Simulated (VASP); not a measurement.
# KNiF3 (Pm-3m) in VASP: a series of runs

KNiF3 is run at these levels: r2SCAN; tasks: single point.

Everything below comes from runs of VASP 6.6.1. Logs are shortened: lines on timing, memory, paths and dates and some standing lists are left out, and cuts for length are marked.

**1. The cell of the first run**

The structure is cubic, space group Pm-3m (No. 221). The conventional cell has a = 4.000 Å, b = 4.000 Å, c = 4.000 Å, α = 90.00°, β = 90.00°, γ = 90.00°. Within 3.7 Å of K (site symmetry m-3m) lie 12 F at 2.83 Å and 8 Ni at 3.46 Å. Ni (site symmetry m-3m) has 6 F at 2.00 Å within 2.6 Å. Within 2.6 Å of F (site symmetry 4/mmm) lie 2 Ni at 2.00 Å.

**2. Single point, r2SCAN, collinear spin, ferromagnetic start**

Contents of POSCAR:

```
KNiF3
1.0
    4.0000000000      0.0000000000      0.0000000000
    0.0000000000      4.0000000000      0.0000000000
    0.0000000000      0.0000000000      4.0000000000
K Ni F
1 1 3
Direct
    0.0000000000      0.0000000000      0.0000000000
    0.5000000000      0.5000000000      0.5000000000
    0.5000000000      0.5000000000      0.0000000000
    0.0000000000      0.5000000000      0.5000000000
    0.5000000000      0.0000000000      0.5000000000
```

Contents of INCAR.step1:

```
  PREC = Accurate
  ENCUT = 770
  ISMEAR = 0
  SIGMA = 0.1
  LREAL = False
  LASPH = True
  NELM = 200
  ISPIN = 2
  MAGMOM = 0 2 0 0 0
  LMAXMIX = 4
  NBANDS = 36
  GGA = PE
  ALGO = Normal
  EDIFF = 1E-5
  LWAVE = True
  LCHARG = False
  GGA_COMPAT = False
```

Contents of INCAR.step2:

```
  PREC = Accurate
  ENCUT = 770
  EDIFF = 1E-6
  ISMEAR = 0
  SIGMA = 0.1
  LREAL = False
  LASPH = True
  NELM = 200
  ALGO = Normal
  ISIF = 2
  LWAVE = False
  LCHARG = False
  ISPIN = 2
  MAGMOM = 0 2 0 0 0
  LORBIT = 11
  LMAXMIX = 4
  METAGGA = R2SCAN
  LMIXTAU = True
  NBANDS = 36
  ISTART = 1
  GGA_COMPAT = False
```

Contents of KPOINTS:

```
regular mesh
0
Gamma
  4 4 4
```

Potentials or basis: VASP PAW PBE potentials, release 64 (K_sv, Ni_sv_GW, F).

Run with:

```
cat potpaw_PBE.64/K_sv/POTCAR potpaw_PBE.64/Ni_sv_GW/POTCAR potpaw_PBE.64/F/POTCAR > POTCAR
cp INCAR.step1 INCAR
mpirun -np 1 vasp_std > vasp.out
cp INCAR.step2 INCAR
mpirun -np 1 vasp_std > vasp.out
```

OUTCAR:

```text
PREC = Accurate
   ENCUT = 770
   EDIFF = 1E-6
   ISMEAR = 0
   LREAL = False
   LASPH = True
   NELM = 200
   ISIF = 2
   ISPIN = 2
   LORBIT = 11
   METAGGA = R2SCAN
   ISTART = 1

 ion  position               nearest neighbor table
   1  0.000  0.000  0.000-   3 2.83   4 2.83   5 2.83   4 2.83   5 2.83   3 2.83   4 2.83   4 2.83
                             3 2.83   5 2.83   5 2.83   3 2.83
   2  0.500  0.500  0.500-   3 2.00   4 2.00   5 2.00   3 2.00   5 2.00   4 2.00
   3  0.500  0.500  0.000-   2 2.00   2 2.00   1 2.83   1 2.83   1 2.83   1 2.83
   4  0.000  0.500  0.500-   2 2.00   2 2.00   1 2.83   1 2.83   1 2.83   1 2.83
   5  0.500  0.000  0.500-   2 2.00   2 2.00   1 2.83   1 2.83   1 2.83   1 2.83

  LATTYP: Found a simple cubic cell.
 ALAT       =     4.0000000000

  Lattice vectors:

 A1 = (   4.0000000000,   0.0000000000,   0.0000000000)
 A2 = (   0.0000000000,   4.0000000000,   0.0000000000)
 A3 = (   0.0000000000,   0.0000000000,   4.0000000000)

Analysis of symmetry for initial positions (statically):
=====================================================================
 Subroutine PRICEL returns:
 Original cell was already a primitive cell.

 Routine SETGRP: Setting up the symmetry group for a
 simple cubic supercell.

 Subroutine GETGRP returns: Found 48 space group operations
 (whereof 48 operations were pure point group operations)
 out of a pool of 48 trial point group operations.

The static configuration has the point symmetry O_h .

Analysis of symmetry for dynamics (positions and initial velocities):
=====================================================================
 Subroutine PRICEL returns:
 Original cell was already a primitive cell.

 Routine SETGRP: Setting up the symmetry group for a
 simple cubic supercell.

 Subroutine GETGRP returns: Found 48 space group operations
 (whereof 48 operations were pure point group operations)
 out of a pool of 48 trial point group operations.

The dynamic configuration has the point symmetry O_h .

Analysis of structural, dynamic, and magnetic symmetry:
=====================================================================
 Subroutine PRICEL returns:
 Original cell was already a primitive cell.

 Routine SETGRP: Setting up the symmetry group for a
 simple cubic supercell.

 Subroutine GETGRP returns: Found 48 space group operations
 (whereof 48 operations were pure point group operations)
 out of a pool of 48 trial point group operations.

The overall configuration has the point symmetry O_h .

 Subroutine INISYM returns: Found 48 space group operations
 (whereof 48 operations are pure point group operations),
 and found     1 'primitive' translations

----------------------------------------------------------------------------------------

                                     Primitive cell

  volume of cell :      64.0000

  direct lattice vectors                    reciprocal lattice vectors
     4.000000000  0.000000000  0.000000000     0.250000000  0.000000000  0.000000000
     0.000000000  4.000000000  0.000000000     0.000000000  0.250000000  0.000000000
     0.000000000  0.000000000  4.000000000     0.000000000  0.000000000  0.250000000

  length of vectors
     4.000000000  4.000000000  4.000000000     0.250000000  0.250000000  0.250000000

  position of ions in fractional coordinates (direct lattice)
     0.000000000  0.000000000  0.000000000
     0.500000000  0.500000000  0.500000000
     0.500000000  0.500000000  0.000000000
     0.000000000  0.500000000  0.500000000
     0.500000000  0.000000000  0.500000000

  ion indices of the primitive-cell ions
   primitive index   ion index
                 1           1
                 2           2
                 3           3
                 4           4
                 5           5

----------------------------------------------------------------------------------------
[... 28 lines left out ...]
  0.250000  0.000000  0.000000      6.000000
  0.500000  0.000000  0.000000      3.000000
  0.250000  0.250000  0.000000     12.000000
  0.500000  0.250000  0.000000     12.000000
  0.500000  0.500000  0.000000      3.000000
  0.250000  0.250000  0.250000      8.000000
  0.500000  0.250000  0.250000     12.000000
  0.500000  0.500000  0.250000      6.000000
  0.500000  0.500000  0.500000      1.000000
   k-points           NKPTS =     10   k-points in BZ     NKDIM =     10   number of bands    NBANDS=     36
   number of dos      NEDOS =    301   number of ions     NIONS =      5
   total plane-waves  NPLWV =  46656
   dimension x,y,z NGX =    36 NGY =   36 NGZ =   36
   dimension x,y,z NGXF=    72 NGYF=   72 NGZF=   72
   ions per type =               1   1   3
   NGX,Y,Z   is equivalent  to a cutoff of  14.96, 14.96, 14.96 a.u.
   NGXF,Y,Z  is equivalent  to a cutoff of  29.92, 29.92, 29.92 a.u.
 SYSTEM =  unknown system
   PREC   = accura    normal or accurate (medium, high low for compatibility)
   ISTART =      1    job   : 0-new  1-cont  2-samecut
   ICHARG =      0    charge: 1-file 2-atom 10-const
   ISPIN  =      2    spin polarized calculation?
   LNONCOLLINEAR =      F non collinear calculations
   LSORBIT =      F    spin-orbit coupling
   LASPH  =      T    aspherical Exc in radial PAW
   ENCUT  =  770.0 eV  56.59 Ry    7.52 a.u.   9.05  9.05  9.05*2*pi/ulx,y,z
   NELM   =    200;   NELMIN=  2; NELMDL=  0     # of ELM steps
   EDIFF  = 0.1E-05   stopping-criterion for ELM
   LREAL  =      F    real-space projection
   EDIFFG = 0.1E-04   stopping-criterion for IOM
   NSW    =      0    number of steps for IOM
   IBRION =     -1    ionic relax: 0-MD 1-quasi-New 2-CG
   NFREE  =      0    steps in history (QN), initial steepest desc. (CG)
   ISIF   =      2    stress and relaxation
   ISYM   =      2    0-nonsym 1-usesym 2-fastsym
   POTIM  = 0.5000    time-step for ionic-motion
   TEBEG  =    0.0;   TEEND  =   0.0 temperature during run
   PSTRESS=    0.0 pullay stress
   NELECT =      48.0000    total number of electrons
   NUPDOWN=      -1.0000    fix difference up-down
   EMIN   =  10.00;   EMAX   =-10.00  energy-range for DOS
   EFERMI =   0.00;   METHOD = LEGACY
   ISMEAR =     0;   SIGMA  =   0.10  broadening in eV -4-tet -1-fermi 0-gaus
   EFERMI_NEDOS =   21; number of points for ismear=-14 and -15
   IALGO  =     38    algorithm
   IMIX   =      4    mixing-type and parameters
     AMIX     =   0.40;   BMIX     =  1.00
     AMIX_MAG =   1.60;   BMIX_MAG =  1.00
  volume/ion in A,a.u.               =      12.80        86.38
  Fermi-wavevector in a.u.,A,eV,Ry     =   1.487403  2.810784 30.101080  2.212367
  Thomas-Fermi vector in A             =   2.600568
   LORBIT       =     11    0 simple, 1 ext, 2 COOP (PROOUT), +10 PAW based schemes
   METAGGA = R2SCAN    functional components
   LHFCALC =     F    Hartree Fock is set to
   AEXX    =    0.0000 exact exchange contribution
   IVDW    =     0    specifies the selected vdW correction
   LEPSILON=     F    determine dielectric tensor
   LRPA    =     F    only Hartree local field effects (RPA)
 spin polarized calculation
 Gauss-broadening in eV      SIGMA  =   0.10
  energy-cutoff  :      770.00
  volume of cell :       64.00
 maximum number of plane-waves:      3136
   NGX = 19   NGY = 19   NGZ = 19

 number of electron      47.9999984 magnetization       1.9999998

 Free energy of the ion-electron system (eV)
  ---------------------------------------------------
  ext. energy  EPLUGINS =         0.00000000
  ---------------------------------------------------
  free energy    TOTEN  =       -41.36823094 eV

  energy without entropy =      -41.36823094  energy(sigma->0) =      -41.36823094

 E-fermi :   1.3546     XC(G=0): -10.7764

 val. band max:        0.7508881596   @ k =   0.5000   0.5000   0.5000
 cond. band min:       3.2735849290   @ k =   0.0000   0.0000   0.0000
 fundamental gap:      2.5226967694
 Fermi energy:         1.3546287599

 spin component 1

 k-point     1 :       0.0000    0.0000    0.0000
  band No.  band energies     occupation
      1    -107.2648      1.00000
      2     -66.1660      1.00000
      3     -66.1660      1.00000
      4     -66.1660      1.00000
      5     -28.3441      1.00000
      6     -23.2936      1.00000
[... 379 lines left out ...]
     35      14.5051      0.00000
     36      16.0892      0.00000
 Fermi energy:         1.3546287599

 spin component 2

 k-point     1 :       0.0000    0.0000    0.0000
  band No.  band energies     occupation
      1    -103.8877      1.00000
      2     -62.9521      1.00000
      3     -62.9521      1.00000
      4     -62.9443      1.00000
      5     -28.3443      1.00000
      6     -23.1433      1.00000
[... 379 lines left out ...]
     35      14.5521      0.00000
     36      16.3387      0.00000

------------------------ aborting loop because EDIFF is reached ----------------------------------------

  FORCE on cell =-STRESS in cart. coord.  units (eV):
  Direction    XX          YY          ZZ          XY          YZ          ZX
  --------------------------------------------------------------------------------------
  -------------------------------------------------------------------------------------
  Total        0.2607912      0.2607912      0.2607912      0.0000000     -0.0000000      0.0000000
  in kB        6.5286524      6.5286524      6.5286524      0.0000000     -0.0000000      0.0000000
  external PRESSURE =       6.5286524 kB  Pullay stress =       0.0000000 kB

 VOLUME and BASIS-vectors are now :
 -----------------------------------------------------------------------------
  energy-cutoff  :      770.00
  volume of cell :       64.00
      direct lattice vectors                 reciprocal lattice vectors
     4.000000000  0.000000000  0.000000000     0.250000000  0.000000000  0.000000000
     0.000000000  4.000000000  0.000000000     0.000000000  0.250000000  0.000000000
     0.000000000  0.000000000  4.000000000     0.000000000  0.000000000  0.250000000

 POSITION                                       TOTAL-FORCE (eV/Angst)
 -----------------------------------------------------------------------------------
      0.00000      0.00000      0.00000         0.000000      0.000000      0.000000
      2.00000      2.00000      2.00000         0.000000      0.000000      0.000000
      2.00000      2.00000      0.00000         0.000000      0.000000      0.000000
      0.00000      2.00000      2.00000         0.000000      0.000000      0.000000
      2.00000      0.00000      2.00000         0.000000      0.000000      0.000000
 -----------------------------------------------------------------------------------
    total drift:                                0.000000      0.000000      0.000000

  FREE ENERGIE OF THE ION-ELECTRON SYSTEM (eV)
  ---------------------------------------------------
  free  energy   TOTEN  =       -41.3682309359 eV

  energy  without entropy=      -41.3682309359  energy(sigma->0) =      -41.36823094

 total charge

# of ion       s       p       d       f       tot
--------------------------------------------------
    1        1.957   5.687   0.023   0.000   7.667
    2        2.121   6.187   7.706   0.012  16.026
    3        1.730   4.407   0.000   0.000   6.137
    4        1.730   4.407   0.000   0.000   6.137
    5        1.730   4.407   0.000   0.000   6.137
--------------------------------------------------
tot          9.267  25.095   7.730   0.012  42.103

 magnetization (x)

# of ion       s       p       d       f       tot
--------------------------------------------------
    1       -0.000  -0.000  -0.000   0.000  -0.001
    2        0.008   0.009   1.780  -0.000   1.797
    3        0.006   0.056   0.000   0.000   0.062
    4        0.006   0.056   0.000   0.000   0.062
    5        0.006   0.056   0.000   0.000   0.062
--------------------------------------------------
tot          0.026   0.176   1.780  -0.000   1.982
```

Wall time 3.9 min (1 thread of Intel Xeon Platinum 8259CL at 2.50GHz (Skylake/Cascade Lake), shared host); peak memory 0.31 GiB.

What came out:

- Free energy: -41.3682 eV
- Pressure: 0.7 GPa
- Band gap on the k mesh: 2.52 eV (least direct gap 2.82 eV)
- Net moment: 2.00 μB per cell
- Site moments: K -0.00; Ni +1.80; F +0.06 μB
- Valence electrons inside the program's atomic spheres: K 7.67; Ni 16.03; F 6.14

Caveat: the PAW data sets were made with another functional, which shifts forces and pressure a little; a cell with one magnetic atom can't hold antiferromagnetic order, which such compounds often take. r2SCAN opens gaps a little over a GGA but as a rule still falls short of measured ones.

(Continued in part 2 of 2.)
